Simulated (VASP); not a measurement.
# PdPt in VASP: a series of runs

One slab, PdPt, is run at these levels: PBE+U; tasks: single point.

All numbers are computed with VASP 6.6.1; they aren't measurements. Logs are shortened: lines on timing, memory, paths and dates and some standing lists are left out, and cuts for length are marked.

**1. The structure**

The cell holds a slab with vacuum, 6 atoms: a = 2.767 Å, b = 2.767 Å, c = 26.401 Å, α = 90.00°, β = 90.00°, γ = 120.00°.

**2. Single point, PBE+U**

The input, INCAR:

```
  ALGO = Normal
  DIPOL = 0.5 0.5 0.500
  EDIFF = 1E-6
  ENCUT = 520
  GGA = PE
  IDIPOL = 3
  ISIF = 2
  ISMEAR = -1
  LASPH = True
  LCHARG = False
  LDAU = True
  LDAUJ = 0 0
  LDAUL = 2 2
  LDAUPRINT = 1
  LDAUTYPE = 2
  LDAUU = 3 3
  LDIPOL = True
  LMAXMIX = 4
  LREAL = False
  LWAVE = False
  NBANDS = 39
  NELM = 80
  PREC = Accurate
  SIGMA = 0.05
```

The input, KPOINTS:

```
k-points
0
Gamma
  8 8 1
```

The input, POSCAR:

```
PdPt
1.0
    2.7668025956      0.0000000000      0.0000000000
   -1.3834012978      2.3961213350      0.0000000000
    0.0000000000      0.0000000000     26.4009171702
Pt Pd
3 3
Direct
    0.3333333333      0.6666666667      0.2840810397
    0.0000000000      0.0000000000      0.4568162079
    0.6666666666      0.3333333333      0.6295513762
    0.6666666667      0.3333333333      0.3704486238
    0.3333333333      0.6666666667      0.5431837921
    0.0000000000      0.0000000000      0.7159189603
```

Potentials or basis: VASP PAW PBE potentials, release 64 (Pt, Pd).

Launch:

```
$ cat potpaw_PBE.64/Pt/POTCAR potpaw_PBE.64/Pd/POTCAR > POTCAR
$ mpirun -np 1 vasp_std > vasp.out
```

OUTCAR:

```text
EDIFF = 1E-6
   ENCUT = 520
   GGA = PE
   ISIF = 2
   ISMEAR = -1
   LASPH = True
   LREAL = False
   NELM = 80
   PREC = Accurate

 ion  position               nearest neighbor table
   1  0.333  0.667  0.284-   4 2.78   4 2.78   4 2.78
   2  0.000  0.000  0.457-   4 2.78   4 2.78   4 2.78   5 2.78   5 2.78   5 2.78
   3  0.667  0.333  0.630-   5 2.78   6 2.78   6 2.78   5 2.78   5 2.78   6 2.78
   4  0.667  0.333  0.370-   1 2.78   2 2.78   1 2.78   2 2.78   2 2.78   1 2.78
   5  0.333  0.667  0.543-   3 2.78   3 2.78   3 2.78   2 2.78   2 2.78   2 2.78
   6  0.000  0.000  0.716-   3 2.78   3 2.78   3 2.78

  LATTYP: Found a hexagonal cell.
 ALAT       =     2.7668025956
 C/A-ratio  =     9.5420313730

  Lattice vectors:

 A1 = (   2.7668025956,   0.0000000000,   0.0000000000)
 A2 = (  -1.3834012978,   2.3961213350,   0.0000000000)
 A3 = (   0.0000000000,   0.0000000000,  26.4009171702)

Analysis of symmetry for initial positions (statically):
=====================================================================
 Subroutine PRICEL returns:
 Original cell was already a primitive cell.

 Routine SETGRP: Setting up the symmetry group for a
 hexagonal supercell.

 Subroutine GETGRP returns: Found  6 space group operations
 (whereof  6 operations were pure point group operations)
 out of a pool of 24 trial point group operations.

The static configuration has the point symmetry C_3v.

Analysis of symmetry for dynamics (positions and initial velocities):
=====================================================================
 Subroutine PRICEL returns:
 Original cell was already a primitive cell.

 Routine SETGRP: Setting up the symmetry group for a
 hexagonal supercell.

 Subroutine GETGRP returns: Found  6 space group operations
 (whereof  6 operations were pure point group operations)
 out of a pool of 24 trial point group operations.

The dynamic configuration has the point symmetry C_3v.

 Subroutine INISYM returns: Found  6 space group operations
[... 321 lines left out ...]
  o =  0.8458  v =  0.0000 -0.2790  0.0000  0.0000  0.9603  0.0000  0.0000  0.0000  0.0000  0.0000      0.0000  0.0000  0.0000  0.0000  0.0000  0.0000  0.0000  0.0000  0.0000  0.0000
  o =  0.8458  v =  0.0000  0.0000  0.0000  0.0000  0.0000  0.0000 -0.2790  0.0000  0.0000  0.9603      0.0000  0.0000  0.0000  0.0000  0.0000  0.0000  0.0000  0.0000  0.0000  0.0000
  o =  0.8458  v =  0.0000  0.0000  0.0000  0.0000  0.0000 -0.9603  0.0000 -0.0000  0.2790 -0.0000      0.0000  0.0000  0.0000  0.0000  0.0000  0.0000  0.0000  0.0000  0.0000  0.0000
  o =  0.8458  v = -0.9603  0.0000 -0.0000  0.2790 -0.0000  0.0000  0.0000  0.0000  0.0000  0.0000      0.0000  0.0000  0.0000  0.0000  0.0000  0.0000  0.0000  0.0000  0.0000  0.0000
  o =  0.9001  v =  0.0000 -0.0000 -1.0000 -0.0000  0.0000  0.0000  0.0000  0.0000  0.0000  0.0000      0.0000  0.0000  0.0000  0.0000  0.0000  0.0000  0.0000  0.0000  0.0000  0.0000
  o =  0.9001  v =  0.0000  0.0000  0.0000  0.0000  0.0000  0.0000 -0.0000 -1.0000 -0.0000  0.0000      0.0000  0.0000  0.0000  0.0000  0.0000  0.0000  0.0000  0.0000  0.0000  0.0000
  o =  0.9227  v =  0.0000  0.9603 -0.0000  0.0000  0.2790  0.0000  0.0000  0.0000  0.0000  0.0000      0.0000  0.0000  0.0000  0.0000  0.0000  0.0000  0.0000  0.0000  0.0000  0.0000
  o =  0.9227  v =  0.0000  0.0000  0.0000  0.0000  0.0000  0.0000  0.9603 -0.0000  0.0000  0.2790      0.0000  0.0000  0.0000  0.0000  0.0000  0.0000  0.0000  0.0000  0.0000  0.0000
  o =  0.9227  v =  0.2790  0.0000 -0.0000  0.9603 -0.0000  0.0000  0.0000  0.0000  0.0000  0.0000      0.0000  0.0000  0.0000  0.0000  0.0000  0.0000  0.0000  0.0000  0.0000  0.0000
  o =  0.9227  v =  0.0000  0.0000  0.0000  0.0000  0.0000  0.2790  0.0000 -0.0000  0.9603 -0.0000      0.0000  0.0000  0.0000  0.0000  0.0000  0.0000  0.0000  0.0000  0.0000  0.0000

 number of electron      60.0000004 magnetization

 dipolmoment           0.000000      0.000000     -0.020165 electrons x Angstroem

 Free energy of the ion-electron system (eV)
  ---------------------------------------------------
  ext. energy  EPLUGINS =         0.00000000
  ---------------------------------------------------
  free energy    TOTEN  =       -21.22143378 eV

  energy without entropy =      -21.14942094  energy(sigma->0) =      -21.18542736

 E-fermi :   2.2589     XC(G=0):  -7.4794

 val. band max:        2.2549136001   @ k =   0.3750  -0.0000   0.0000
 cond. band min:       2.2763170189   @ k =   0.3750   0.2500   0.0000
 fundamental gap:      0.0214034188
 Fermi energy:         2.2589227047

 k-point     1 :       0.0000    0.0000    0.0000
  band No.  band energies     occupation
      1      -5.6487      2.00000
      2      -5.2046      2.00000
      3      -4.7115      2.00000
      4      -3.3678      2.00000
      5      -3.0302      2.00000
      6      -2.5921      2.00000
[... 409 lines left out ...]
     38      10.0100      0.00000
     39      10.7664      0.00000

------------------------ aborting loop because EDIFF is reached ----------------------------------------

 vacuum level on the upper side and lower side of the slab       (xc-potential included)        -0.483         0.048

  FORCE on cell =-STRESS in cart. coord.  units (eV):
  Direction    XX          YY          ZZ          XY          YZ          ZX
  --------------------------------------------------------------------------------------
  -------------------------------------------------------------------------------------
  Total       -4.4763834     -4.4763834     -1.2244881      0.0000000     -0.0000000      0.0000000
  in kB      -40.9762176    -40.9762176    -11.2088007      0.0000000     -0.0000000      0.0000000
  external PRESSURE =     -31.0537453 kB  Pullay stress =       0.0000000 kB

 VOLUME and BASIS-vectors are now :
 -----------------------------------------------------------------------------
  energy-cutoff  :      520.00
  volume of cell :      175.03
      direct lattice vectors                 reciprocal lattice vectors
     2.766802596  0.000000000  0.000000000     0.361428026  0.208670568  0.000000000
    -1.383401298  2.396121335  0.000000000     0.000000000  0.417341136  0.000000000
     0.000000000  0.000000000 26.400917170     0.000000000  0.000000000  0.037877472

 POSITION                                       TOTAL-FORCE (eV/Angst)
 -----------------------------------------------------------------------------------
     -0.00000      1.59741      7.50000        -0.000000     -0.000000     -0.023196
      0.00000      0.00000     12.06037        -0.000000      0.000000     -0.010809
      1.38340      0.79871     16.62073        -0.000000     -0.000000     -0.187097
      1.38340      0.79871      9.78018         0.000000     -0.000000      0.205265
     -0.00000      1.59741     14.34055         0.000000      0.000000      0.000708
      0.00000      0.00000     18.90092         0.000000     -0.000000      0.015128
 -----------------------------------------------------------------------------------
    total drift:                                0.000000     -0.000000     -0.000051

  FREE ENERGIE OF THE ION-ELECTRON SYSTEM (eV)
  ---------------------------------------------------
  free  energy   TOTEN  =       -21.2214337782 eV

  energy  without entropy=      -21.1494209431  energy(sigma->0) =      -21.18542736

 vacuum level on the upper side and lower side of the slab         7.285         7.826
```

OSZICAR:

```text
N       E                     dE             d eps       ncg     rms          rms(c)
DAV:   1     0.410156904950E+03    0.41016E+03   -0.29437E+04   780   0.139E+03
DAV:   2    -0.810993898658E+01   -0.41827E+03   -0.39332E+03   896   0.299E+02
DAV:   3    -0.227921362498E+02   -0.14682E+02   -0.13957E+02   901   0.564E+01
[... 31 lines left out ...]
DAV:  35    -0.212214264798E+02   -0.26509E-05   -0.11890E-06   516   0.623E-03    0.551E-03
DAV:  36    -0.212214306462E+02   -0.41664E-05   -0.16230E-06   496   0.695E-03    0.302E-03
DAV:  37    -0.212214322065E+02   -0.15603E-05   -0.70887E-07   516   0.544E-03    0.122E-03
DAV:  38    -0.212214334727E+02   -0.12662E-05   -0.13917E-07   481   0.196E-03    0.226E-03
DAV:  39    -0.212214337782E+02   -0.30548E-06   -0.86145E-08   495   0.202E-03
   1 F= -.21221434E+02 E0= -.21185427E+02  d E =-.720128E-01
```

It took 2.2 min on 1 thread of Intel Xeon Platinum 8488C (Sapphire Rapids), shared host; peak memory 0.34 GiB.

Results:

```yaml
Free_energy: -21.2214 eV
Largest_force: 0.205 eV/Å
Band_gap_on_the_k_mesh: none (metal or under the smearing width)
```

Forces on the atoms (eV/Å):
```
Pt   0.000  0.000 -0.023
Pt   0.000  0.000 -0.011
Pt   0.000  0.000 -0.187
Pd   0.000  0.000  0.205
Pd   0.000  0.000  0.001
Pd   0.000  0.000  0.015
```

Levels at points of the mesh, in eV from the Fermi level:
```
           k point  band 27  band 28  band 29  band 30  band 31  band 32  band 33  band 34
(0.00, 0.00, 0.00)    -1.27    -1.27    -0.84    -0.84    -0.83    -0.41    -0.41    -0.16
(0.50, 0.00, 0.00)     0.16     0.37     0.44     0.70     1.67     2.61     3.28     3.72
```

Eigenvalues of the final occupation matrices:
```
    site  spin  trace               eigenvalues
site 1 d     1   4.16  0.76 0.76 0.85 0.90 0.90
site 1 d     2   4.16  0.76 0.76 0.85 0.90 0.90
site 2 d     1   4.15  0.79 0.80 0.80 0.89 0.89
site 2 d     2   4.15  0.79 0.80 0.80 0.89 0.89
site 3 d     1   4.15  0.77 0.80 0.80 0.89 0.89
site 3 d     2   4.15  0.77 0.80 0.80 0.89 0.89
site 4 d     1   4.42  0.84 0.87 0.87 0.92 0.92
site 4 d     2   4.42  0.84 0.87 0.87 0.92 0.92
site 5 d     1   4.42  0.85 0.85 0.88 0.92 0.92
site 5 d     2   4.42  0.85 0.85 0.88 0.92 0.92
site 6 d     1   4.44  0.85 0.85 0.90 0.92 0.92
site 6 d     2   4.44  0.85 0.85 0.90 0.92 0.92
```

Caveat: U without spin polarisation on a metal has little footing; the U is typed as a test and isn't derived for this compound.

**3. Single point, PBE+U**

Edit INCAR of step 2 so:

```diff
@@ -15,3 +15,3 @@
   LDAUTYPE = 2
-  LDAUU = 3 3
+  LDAUU = 4 4
   LDIPOL = True
```

KPOINTS is that of step 2.

POSCAR is that of step 2.

Potentials or basis: VASP PAW PBE potentials, release 64 (Pt, Pd).

Launch:

```
$ cat potpaw_PBE.64/Pt/POTCAR potpaw_PBE.64/Pd/POTCAR > POTCAR
$ mpirun -np 1 vasp_std > vasp.out
```

Wall time 2 min (1 thread of Intel Xeon Platinum 8488C (Sapphire Rapids), shared host); peak memory 0.35 GiB.

The run converged. Its results:

* Free energy: -17.7596 eV
* Largest force: 0.209 eV/Å
* Band gap on the k mesh: none (metal or under the smearing width)

Forces on the atoms (eV/Å):
```
Pt   0.000  0.000  0.053
Pt   0.000  0.000 -0.002
Pt   0.000  0.000 -0.176
Pd   0.000  0.000  0.209
Pd   0.000  0.000  0.001
Pd   0.000  0.000 -0.086
```

Levels at points of the mesh, in eV from the Fermi level:
| k point | band 27 | band 28 | band 29 | band 30 | band 31 | band 32 | band 33 | band 34 |
| --- | --- | --- | --- | --- | --- | --- | --- | --- |
| (0.00, 0.00, 0.00) | -1.36 | -1.36 | -0.91 | -0.91 | -0.60 | -0.49 | -0.49 | -0.22 |
| (0.50, 0.00, 0.00) | 0.15 | 0.37 | 0.44 | 0.73 | 1.95 | 2.84 | 3.49 | 4.02 |

Eigenvalues of the final occupation matrices:
| site | spin | trace | eigenvalues |
| --- | --- | --- | --- |
| site 1 d | 1 | 4.20 | 0.76 0.76 0.86 0.91 0.91 |
| site 1 d | 2 | 4.20 | 0.76 0.76 0.86 0.91 0.91 |
| site 2 d | 1 | 4.20 | 0.79 0.80 0.80 0.90 0.90 |
| site 2 d | 2 | 4.20 | 0.79 0.80 0.80 0.90 0.90 |
| site 3 d | 1 | 4.20 | 0.77 0.81 0.81 0.91 0.91 |
| site 3 d | 2 | 4.20 | 0.77 0.81 0.81 0.91 0.91 |
| site 4 d | 1 | 4.48 | 0.85 0.88 0.88 0.93 0.93 |
| site 4 d | 2 | 4.48 | 0.85 0.88 0.88 0.93 0.93 |
| site 5 d | 1 | 4.48 | 0.86 0.86 0.89 0.93 0.93 |
| site 5 d | 2 | 4.48 | 0.86 0.86 0.89 0.93 0.93 |
| site 6 d | 1 | 4.50 | 0.86 0.86 0.91 0.94 0.94 |
| site 6 d | 2 | 4.50 | 0.86 0.86 0.91 0.94 0.94 |

Caveat: U without spin polarisation on a metal has little footing; the U is typed as a test and isn't derived for this compound. Spin-orbit coupling is left out, which matters for the levels of Pt.
